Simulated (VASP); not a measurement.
# MnRh (Pm-3m) in VASP: further runs

Runs on MnRh. Level: PBE. Tasks: single point.

All numbers are computed with VASP 6.6.1; they aren't measurements. Logs are shortened: lines on timing, memory, paths and dates and some standing lists are left out, and cuts for length are marked.

**1. The structure**

The structure is cubic, space group Pm-3m (No. 221). The conventional cell has a = 3.044 Å, b = 3.044 Å, c = 3.044 Å, α = 90.00°, β = 90.00°, γ = 90.00°. Mn (site symmetry m-3m) is surrounded by 8 Rh at 2.64 Å. Rh (site symmetry m-3m) has 8 Mn at 2.64 Å as nearest neighbours.

**2. Single point, PBE, collinear spin, typed start**

Contents of INCAR:

```
SYSTEM = MnRh
ALGO = Normal
EDIFF = 1E-7
ENCUT = 520
GGA = PE
ISIF = 2
ISMEAR = 0
ISPIN = 2
LASPH = .True.
LCHARG = .True.
LELF = .True.
LMAXMIX = 4
LORBIT = 11
LREAL = .False.
LVHAR = .True.
LWAVE = .False.
MAGMOM = 4 0
NBANDS = 25
NELM = 150
PREC = Accurate
SIGMA = 0.1
```

Contents of KPOINTS:

```
k-points
0
Gamma
  6 6 6
  0 0 0
```

Contents of POSCAR:

```
MnRh
1.0
    3.0440000000      0.0000000000      0.0000000000
    0.0000000000      3.0440000000      0.0000000000
    0.0000000000      0.0000000000      3.0440000000
Mn Rh
1 1
Direct
    0.0000000000      0.0000000000      0.0000000000
    0.5000000000      0.5000000000      0.5000000000
```

Potentials or basis: VASP PAW PBE potentials, release 64 (Mn_pv, Rh_pv).

Started as:

```bash
> cat potpaw_PBE.64/Mn_pv/POTCAR potpaw_PBE.64/Rh_pv/POTCAR > POTCAR
> mpirun -np 1 vasp_std > vasp.out
```

OUTCAR:

```text
SYSTEM = MnRh
   EDIFF = 1E-7
   ENCUT = 520
   GGA = PE
   ISIF = 2
   ISMEAR = 0
   ISPIN = 2
   LASPH = .True.
   LORBIT = 11
   LREAL = .False.
   NELM = 150
   PREC = Accurate

 ion  position               nearest neighbor table
   1  0.000  0.000  0.000-   2 2.64   2 2.64   2 2.64   2 2.64   2 2.64   2 2.64   2 2.64   2 2.64

   2  0.500  0.500  0.500-   1 2.64   1 2.64   1 2.64   1 2.64   1 2.64   1 2.64   1 2.64   1 2.64

  LATTYP: Found a simple cubic cell.
 ALAT       =     3.0440000000

  Lattice vectors:

 A1 = (   3.0440000000,   0.0000000000,   0.0000000000)
 A2 = (   0.0000000000,   3.0440000000,   0.0000000000)
 A3 = (   0.0000000000,   0.0000000000,   3.0440000000)

Analysis of symmetry for initial positions (statically):
=====================================================================
 Subroutine PRICEL returns:
 Original cell was already a primitive cell.

 Routine SETGRP: Setting up the symmetry group for a
 simple cubic supercell.

 Subroutine GETGRP returns: Found 48 space group operations
 (whereof 48 operations were pure point group operations)
 out of a pool of 48 trial point group operations.

The static configuration has the point symmetry O_h .

Analysis of symmetry for dynamics (positions and initial velocities):
=====================================================================
 Subroutine PRICEL returns:
 Original cell was already a primitive cell.

 Routine SETGRP: Setting up the symmetry group for a
 simple cubic supercell.

 Subroutine GETGRP returns: Found 48 space group operations
 (whereof 48 operations were pure point group operations)
 out of a pool of 48 trial point group operations.

The dynamic configuration has the point symmetry O_h .

Analysis of structural, dynamic, and magnetic symmetry:
=====================================================================
 Subroutine PRICEL returns:
 Original cell was already a primitive cell.

 Routine SETGRP: Setting up the symmetry group for a
 simple cubic supercell.

 Subroutine GETGRP returns: Found 48 space group operations
 (whereof 48 operations were pure point group operations)
 out of a pool of 48 trial point group operations.

The overall configuration has the point symmetry O_h .

 Subroutine INISYM returns: Found 48 space group operations
 (whereof 48 operations are pure point group operations),
 and found     1 'primitive' translations

----------------------------------------------------------------------------------------

                                     Primitive cell

  volume of cell :      28.2055

  direct lattice vectors                    reciprocal lattice vectors
     3.044000000  0.000000000  0.000000000     0.328515112  0.000000000  0.000000000
     0.000000000  3.044000000  0.000000000     0.000000000  0.328515112  0.000000000
     0.000000000  0.000000000  3.044000000     0.000000000  0.000000000  0.328515112

  length of vectors
     3.044000000  3.044000000  3.044000000     0.328515112  0.328515112  0.328515112

  position of ions in fractional coordinates (direct lattice)
     0.000000000  0.000000000  0.000000000
     0.500000000  0.500000000  0.500000000

  ion indices of the primitive-cell ions
   primitive index   ion index
                 1           1
                 2           2

----------------------------------------------------------------------------------------

 KPOINTS: k-points

Automatic generation of k-mesh.
 Grid dimensions read from file:
 generate k-points for:    6    6    6

 Generating k-lattice:

  Cartesian coordinates                     Fractional coordinates (reciprocal lattice)
     0.054752519  0.000000000  0.000000000     0.166666667  0.000000000  0.000000000
     0.000000000  0.054752519  0.000000000     0.000000000  0.166666667  0.000000000
     0.000000000  0.000000000  0.054752519     0.000000000  0.000000000  0.166666667

  Length of vectors
     0.054752519  0.054752519  0.054752519

  Shift w.r.t. Gamma in fractional coordinates (k-lattice)
     0.000000000  0.000000000  0.000000000

 Subroutine IBZKPT returns following result:
 ===========================================

 Found     20 irreducible k-points:

 Following reciprocal coordinates:
            Coordinates               Weight
  0.000000  0.000000  0.000000      1.000000
  0.166667  0.000000  0.000000      6.000000
  0.333333  0.000000  0.000000      6.000000
  0.500000  0.000000  0.000000      3.000000
  0.166667  0.166667  0.000000     12.000000
  0.333333  0.166667  0.000000     24.000000
[... 12 lines left out ...]
  0.500000  0.500000  0.333333      6.000000
  0.500000  0.500000  0.500000      1.000000
   k-points           NKPTS =     20   k-points in BZ     NKDIM =     20   number of bands    NBANDS=     25
   number of dos      NEDOS =    301   number of ions     NIONS =      2
   total plane-waves  NPLWV =  13824
   dimension x,y,z NGX =    24 NGY =   24 NGZ =   24
   dimension x,y,z NGXF=    48 NGYF=   48 NGZF=   48
   ions per type =               1   1
   NGX,Y,Z   is equivalent  to a cutoff of  13.11, 13.11, 13.11 a.u.
   NGXF,Y,Z  is equivalent  to a cutoff of  26.21, 26.21, 26.21 a.u.
 SYSTEM =  MnRh
   PREC   = accura    normal or accurate (medium, high low for compatibility)
   ISTART =      0    job   : 0-new  1-cont  2-samecut
   ICHARG =      2    charge: 1-file 2-atom 10-const
   ISPIN  =      2    spin polarized calculation?
   LNONCOLLINEAR =      F non collinear calculations
   LSORBIT =      F    spin-orbit coupling
   LASPH  =      T    aspherical Exc in radial PAW
   ENCUT  =  520.0 eV  38.22 Ry    6.18 a.u.   5.66  5.66  5.66*2*pi/ulx,y,z
   NELM   =    150;   NELMIN=  2; NELMDL= -5     # of ELM steps
   EDIFF  = 0.1E-06   stopping-criterion for ELM
   LREAL  =      F    real-space projection
   EDIFFG = 0.1E-05   stopping-criterion for IOM
   NSW    =      0    number of steps for IOM
   IBRION =     -1    ionic relax: 0-MD 1-quasi-New 2-CG
   NFREE  =      0    steps in history (QN), initial steepest desc. (CG)
   ISIF   =      2    stress and relaxation
   ISYM   =      2    0-nonsym 1-usesym 2-fastsym
   POTIM  = 0.5000    time-step for ionic-motion
   TEBEG  =    0.0;   TEEND  =   0.0 temperature during run
   PSTRESS=    0.0 pullay stress
   NELECT =      28.0000    total number of electrons
   NUPDOWN=      -1.0000    fix difference up-down
   EMIN   =  10.00;   EMAX   =-10.00  energy-range for DOS
   EFERMI =   0.00;   METHOD = LEGACY
   ISMEAR =     0;   SIGMA  =   0.10  broadening in eV -4-tet -1-fermi 0-gaus
   EFERMI_NEDOS =   21; number of points for ismear=-14 and -15
   IALGO  =     38    algorithm
   IMIX   =      4    mixing-type and parameters
     AMIX     =   0.40;   BMIX     =  1.00
     AMIX_MAG =   1.60;   BMIX_MAG =  1.00
  volume/ion in A,a.u.               =      14.10        95.17
  Fermi-wavevector in a.u.,A,eV,Ry     =   1.633113  3.086136 36.287521  2.667058
  Thomas-Fermi vector in A             =   2.724972
   LORBIT       =     11    0 simple, 1 ext, 2 COOP (PROOUT), +10 PAW based schemes
   GGA     = PE    functional components
   LHFCALC =     F    Hartree Fock is set to
   AEXX    =    0.0000 exact exchange contribution
   IVDW    =     0    specifies the selected vdW correction
   LEPSILON=     F    determine dielectric tensor
   LRPA    =     F    only Hartree local field effects (RPA)
 spin polarized calculation
 Gauss-broadening in eV      SIGMA  =   0.10
  energy-cutoff  :      520.00
  volume of cell :       28.21
 maximum number of plane-waves:       770
 NGX is ok and might be reduce to    24
   NGX = 11   NGY = 11   NGZ = 11

 number of electron      28.0000021 magnetization       4.1549956

 Free energy of the ion-electron system (eV)
  ---------------------------------------------------
  ext. energy  EPLUGINS =         0.00000000
  ---------------------------------------------------
  free energy    TOTEN  =       -16.59416574 eV

  energy without entropy =      -16.58951950  energy(sigma->0) =      -16.59184262

 E-fermi :   9.5177     XC(G=0): -13.0950

 val. band max:        9.3540260263   @ k =   0.5000   0.3333   0.0000
 cond. band min:       9.5399652831   @ k =   0.5000   0.0000   0.0000
 fundamental gap:      0.1859392568
 Fermi energy:         9.5176945760

 spin component 1

 k-point     1 :       0.0000    0.0000    0.0000
  band No.  band energies     occupation
      1     -40.1313      1.00000
      2     -40.1313      1.00000
      3     -40.1313      1.00000
      4     -36.8824      1.00000
      5     -36.8824      1.00000
      6     -36.8824      1.00000
[... 17 lines left out ...]
     24      29.1716      0.00000
     25      29.1716      0.00000
[... 508 lines left out ...]
      2     -40.1614      1.00000
      3     -40.1614      1.00000
      4     -36.9786      1.00000
      5     -36.9786      1.00000
      6     -36.9786      1.00000
[... 17 lines left out ...]
     24      19.5390      0.00000
     25      30.3364      0.00000
 Fermi energy:         9.5176945760

 spin component 2

 k-point     1 :       0.0000    0.0000    0.0000
  band No.  band energies     occupation
      1     -36.5399      1.00000
      2     -36.5399      1.00000
      3     -36.5399      1.00000
      4     -36.1890      1.00000
      5     -36.1890      1.00000
      6     -36.1890      1.00000
[... 17 lines left out ...]
     24      29.2132      0.00000
     25      29.2132      0.00000
[... 509 lines left out ...]
      3     -36.4523      1.00000
      4     -36.4122      1.00000
      5     -36.4122      1.00000
      6     -36.4122      1.00000
[... 17 lines left out ...]
     24      19.6924      0.00000
     25      31.1700      0.00000

------------------------ aborting loop because EDIFF is reached ----------------------------------------

  FORCE on cell =-STRESS in cart. coord.  units (eV):
  Direction    XX          YY          ZZ          XY          YZ          ZX
  --------------------------------------------------------------------------------------
  -------------------------------------------------------------------------------------
  Total       -0.3329127     -0.3329127     -0.3329127      0.0000000      0.0000000     -0.0000000
  in kB      -18.9106740    -18.9106740    -18.9106740      0.0000000      0.0000000     -0.0000000
  external PRESSURE =     -18.9106740 kB  Pullay stress =       0.0000000 kB

 VOLUME and BASIS-vectors are now :
 -----------------------------------------------------------------------------
  energy-cutoff  :      520.00
  volume of cell :       28.21
      direct lattice vectors                 reciprocal lattice vectors
     3.044000000  0.000000000  0.000000000     0.328515112  0.000000000  0.000000000
     0.000000000  3.044000000  0.000000000     0.000000000  0.328515112  0.000000000
     0.000000000  0.000000000  3.044000000     0.000000000  0.000000000  0.328515112

 POSITION                                       TOTAL-FORCE (eV/Angst)
 -----------------------------------------------------------------------------------
      0.00000      0.00000      0.00000         0.000000      0.000000      0.000000
      1.52200      1.52200      1.52200         0.000000      0.000000      0.000000
 -----------------------------------------------------------------------------------
    total drift:                                0.000000      0.000000     -0.000000

  FREE ENERGIE OF THE ION-ELECTRON SYSTEM (eV)
  ---------------------------------------------------
  free  energy   TOTEN  =       -16.5941657411 eV

  energy  without entropy=      -16.5895194975  energy(sigma->0) =      -16.59184262

 total charge

# of ion       s       p       d       tot
------------------------------------------
    1        0.344   6.269   4.947  11.560
    2        0.387   6.254   7.158  13.799
--------------------------------------------------
tot          0.731  12.523  12.105  25.359

 magnetization (x)

# of ion       s       p       d       tot
------------------------------------------
    1        0.016   0.010   3.463   3.490
    2       -0.018  -0.018   0.627   0.591
--------------------------------------------------
tot         -0.001  -0.008   4.091   4.081
```

Wall time 16 s (1 thread of Intel Xeon Platinum 8488C (Sapphire Rapids), shared host); peak memory 0.16 GiB.

What came out:

```
Free energy                                           : -16.5942 eV
Pressure                                              : -1.9 GPa
Band gap on the k mesh                                : none (metal or under the smearing width)
Net moment                                            : 4.15 μB per cell
Site moments                                          : Mn +3.49; Rh +0.59 μB
Valence electrons inside the program's atomic spheres : Mn 11.56; Rh 13.80
```

Levels at points of the mesh, in eV from the Fermi level:
Spin up:
| k point | band 14 | band 15 | band 16 | band 17 | band 18 | band 19 |
| --- | --- | --- | --- | --- | --- | --- |
| (0.00, 0.00, 0.00) | -1.14 | 0.24 | 0.24 | 0.24 | 8.58 | 8.58 |
| (0.50, 0.00, 0.00) | -2.10 | -1.53 | -1.03 | -0.22 | 0.94 | 14.23 |
| (0.50, 0.50, 0.00) | -0.40 | 0.51 | 0.51 | 0.54 | 0.54 | 7.05 |
| (0.50, 0.50, 0.50) | -1.19 | -0.34 | -0.34 | 7.72 | 7.98 | 7.98 |
Spin down:
```tsv
k point	band 8	band 9	band 10	band 11	band 12	band 13	band 14	band 15	band 16	band 17
(0.00, 0.00, 0.00)	-4.18	-4.18	-1.43	-1.43	-1.43	1.65	1.65	2.58	2.58	2.58
(0.50, 0.00, 0.00)	-3.19	-3.02	-1.91	-1.91	-0.75	0.02	0.86	0.86	1.60	1.70
(0.50, 0.50, 0.00)	-4.04	-2.71	-2.71	0.37	0.88	0.88	0.92	1.87	2.60	2.87
(0.50, 0.50, 0.50)	-3.68	-3.68	-0.78	-0.78	-0.78	0.44	0.44	2.64	2.64	9.07
```

**3. Single point, PBE, collinear spin, typed start (cell and atoms relaxed tightly for response)**

Contents of INCAR:

```
SYSTEM = MnRh
PREC     = Accurate       ! precision mode
ENCUT    = 520            ! plane-wave cutoff, eV
EDIFF    = 1E-7           ! SCF threshold, eV
ISMEAR   = 0              ! smearing method
SIGMA    = 0.2            ! smearing width, eV
LREAL    = .FALSE.        ! projectors in reciprocal space
LASPH    = .TRUE.         ! aspherical terms in the spheres
NELM     = 150            ! most SCF steps
ALGO     = Normal         ! electronic algorithm
ISIF     = 2              ! what is computed and relaxed
LWAVE    = .FALSE.        ! write WAVECAR
LCHARG   = .FALSE.        ! write CHGCAR
ISPIN    = 2              ! spin polarisation
MAGMOM   = 3.81 0.6       ! initial moments
LORBIT   = 11             ! projections on sites
LMAXMIX  = 4              ! l up to which the mixer works
GGA      = PE             ! functional
NBANDS   = 25             ! bands
```

Contents of KPOINTS:

```
regular mesh
0
G
  14 14 14
  0 0 0
```

Contents of POSCAR:

```
MnRh
1.0
    3.0329877413      0.0000000000      0.0000000000
    0.0000000000      3.0329877413      0.0000000000
    0.0000000000      0.0000000000      3.0329877413
Mn Rh
1 1
Direct
    0.0000000000      0.0000000000      0.0000000000
    0.5000000000      0.5000000000      0.5000000000
```

Potentials or basis: VASP PAW PBE potentials, release 64 (Mn_pv, Rh_pv).

Started as:

```bash
> cat potpaw_PBE.64/Mn_pv/POTCAR potpaw_PBE.64/Rh_pv/POTCAR > POTCAR
> mpirun -np 1 vasp_std > vasp.out
```

Run time: 66 s. Hardware: 1 thread of Intel Xeon Platinum 8488C (Sapphire Rapids), shared host; peak memory 0.24 GiB.

It converged, with:

```
Free energy                                           : -16.6078 eV
Pressure                                              : 0.1 GPa
Band gap on the k mesh                                : none (metal or under the smearing width)
Net moment                                            : 4.10 μB per cell
Site moments                                          : Mn +3.49; Rh +0.52 μB
Valence electrons inside the program's atomic spheres : Mn 11.57; Rh 13.81
```

Levels at points of the mesh, in eV from the Fermi level:
Spin up:
| k point | band 13 | band 14 | band 15 | band 16 | band 17 | band 18 | band 19 | band 20 |
| --- | --- | --- | --- | --- | --- | --- | --- | --- |
| (0.00, 0.00, 0.00) | -1.12 | -1.12 | 0.28 | 0.28 | 0.28 | 8.67 | 8.67 | 8.67 |
| (0.50, 0.00, 0.00) | -2.11 | -2.11 | -1.53 | -1.00 | -0.21 | 1.02 | 14.31 | 15.67 |
| (0.50, 0.50, 0.00) | -0.94 | -0.33 | 0.56 | 0.56 | 0.56 | 0.56 | 7.18 | 7.90 |
| (0.50, 0.50, 0.50) | -1.20 | -1.20 | -0.26 | -0.26 | 7.83 | 8.07 | 8.07 | 8.07 |
Spin down:
| k point | band 9 | band 10 | band 11 | band 12 | band 13 | band 14 | band 15 | band 16 |
| --- | --- | --- | --- | --- | --- | --- | --- | --- |
| (0.00, 0.00, 0.00) | -4.24 | -1.45 | -1.45 | -1.45 | 1.66 | 1.66 | 2.58 | 2.58 |
| (0.50, 0.00, 0.00) | -3.07 | -1.93 | -1.93 | -0.75 | 0.01 | 0.83 | 0.83 | 1.63 |
| (0.50, 0.50, 0.00) | -2.75 | -2.75 | 0.36 | 0.91 | 0.93 | 0.93 | 1.89 | 2.61 |
| (0.50, 0.50, 0.50) | -3.71 | -0.80 | -0.80 | -0.80 | 0.43 | 0.43 | 2.66 | 2.66 |

[end of part 1 of 2]
